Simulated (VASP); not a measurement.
# Mg8HBr15 (a cell with a defect): electric field gradients with PBE

Crystal: Mg8HBr15 (a cell with a defect).

```
CELL_PARAMETERS angstrom
7.62000 0.00000 0.00000
-3.81000 6.59911 0.00000
0.00000 0.00000 12.52000
ATOMIC_POSITIONS crystal
Mg 0.00000 0.00000 0.00000
Mg 0.00000 0.00000 0.50000
Mg 0.00000 0.50000 0.00000
Mg 0.00000 0.50000 0.50000
Mg 0.50000 0.00000 0.00000
Mg 0.50000 0.00000 0.50000
Mg 0.50000 0.50000 0.00000
Mg 0.50000 0.50000 0.50000
H 0.16667 0.33333 0.12500
Br 0.16667 0.33333 0.62500
Br 0.16667 0.83333 0.12500
Br 0.16667 0.83333 0.62500
Br 0.66667 0.33333 0.12500
Br 0.66667 0.33333 0.62500
Br 0.66667 0.83333 0.12500
Br 0.66667 0.83333 0.62500
Br 0.33333 0.16667 0.37500
Br 0.33333 0.16667 0.87500
Br 0.33333 0.66667 0.37500
Br 0.33333 0.66667 0.87500
Br 0.83333 0.16667 0.37500
Br 0.83333 0.16667 0.87500
Br 0.83333 0.66667 0.37500
Br 0.83333 0.66667 0.87500
```

```json
{
  "Program": "VASP 6.6.1",
  "Task": "electric field gradients",
  "Functional": "PBE",
  "Potentials or basis": "VASP PAW PBE potentials, release 64 (Mg, H, Br)",
  "Cutoff": "520 eV",
  "k mesh": "3 × 3 × 2",
  "Occupations": "fermi-dirac, width 0.01 eV",
  "Spin": "no spin polarisation",
  "Dipole correction": "no",
  "Further INCAR settings": "LREAL = Auto; ALGO = Fast; EDIFF = 1e-08; NBANDS = 79"
}
```

The pressure is -0.1 GPa and the largest force is 1.373 eV/Å. The band gap on the k mesh is 3.39 eV, indirect (least direct gap 3.81 eV).

Forces on the atoms (eV/Å):
```
Mg   0.000  0.423  0.311
Mg   0.000  0.013 -0.039
Mg   0.366 -0.211  0.311
Mg   0.011 -0.006 -0.039
Mg   0.000  0.000  0.041
Mg   0.000  0.000 -0.046
Mg  -0.366 -0.211  0.311
Mg  -0.011 -0.006 -0.039
H    0.000  0.000 -1.373
Br   0.000  0.000 -0.342
Br  -0.003 -0.002 -0.366
Br  -0.002 -0.001 -0.341
Br   0.000  0.003 -0.366
Br   0.000  0.003 -0.341
Br   0.003 -0.002 -0.366
Br   0.002 -0.001 -0.341
Br  -0.031  0.018  0.331
Br  -0.059  0.034  0.436
Br   0.000 -0.036  0.331
Br   0.000 -0.068  0.436
Br   0.031  0.018  0.331
Br   0.059  0.034  0.436
Br   0.000  0.000  0.370
Br   0.000  0.000  0.357
```

Stress tensor (GPa, compression positive):
```
 0.25  0.00  0.00
 0.00  0.25  0.00
 0.00  0.00 -0.75
```

Levels at points of the mesh, in eV from the valence-band top:
```tsv
k point	band 58	band 59	band 60	band 61	band 62	band 63	band 64	band 65
(0.00, 0.00, 0.00)	-1.17	-1.12	-1.12	-0.42	3.39	4.08	4.08	4.13
(0.00, 0.00, 0.50)	-1.30	-1.13	-1.13	-0.36	3.66	3.96	4.10	4.10
```

Electric field gradients, principal values (V/Å²):
```tsv
atom	Vxx	Vyy	Vzz
1 Mg	-2.870	-3.174	6.044
2 Mg	-0.119	-0.182	0.302
3 Mg	-2.870	-3.174	6.044
4 Mg	-0.119	-0.182	0.302
5 Mg	-0.152	-0.152	0.305
6 Mg	-0.145	-0.145	0.291
7 Mg	-2.870	-3.174	6.044
8 Mg	-0.119	-0.182	0.302
9 H	0.197	0.198	-0.395
10 Br	4.137	4.137	-8.273
11 Br	-5.447	-16.323	21.770
12 Br	3.831	4.159	-7.989
13 Br	-5.447	-16.323	21.770
14 Br	3.831	4.159	-7.989
15 Br	-5.447	-16.324	21.770
16 Br	3.831	4.158	-7.989
17 Br	2.485	3.757	-6.241
18 Br	-3.186	-11.865	15.051
19 Br	2.485	3.757	-6.241
20 Br	-3.186	-11.865	15.051
21 Br	2.485	3.757	-6.241
22 Br	-3.186	-11.865	15.051
23 Br	2.679	2.679	-5.358
24 Br	4.525	4.525	-9.050
```

Run time: 25 min on 1 thread of AMD EPYC 7R43 64-Core Processor (Zen 3), on a shared host, peak memory 0.76 GiB.

Caveat: the cell's inner coordinates are idealised or old, which leaves forces on the atoms.
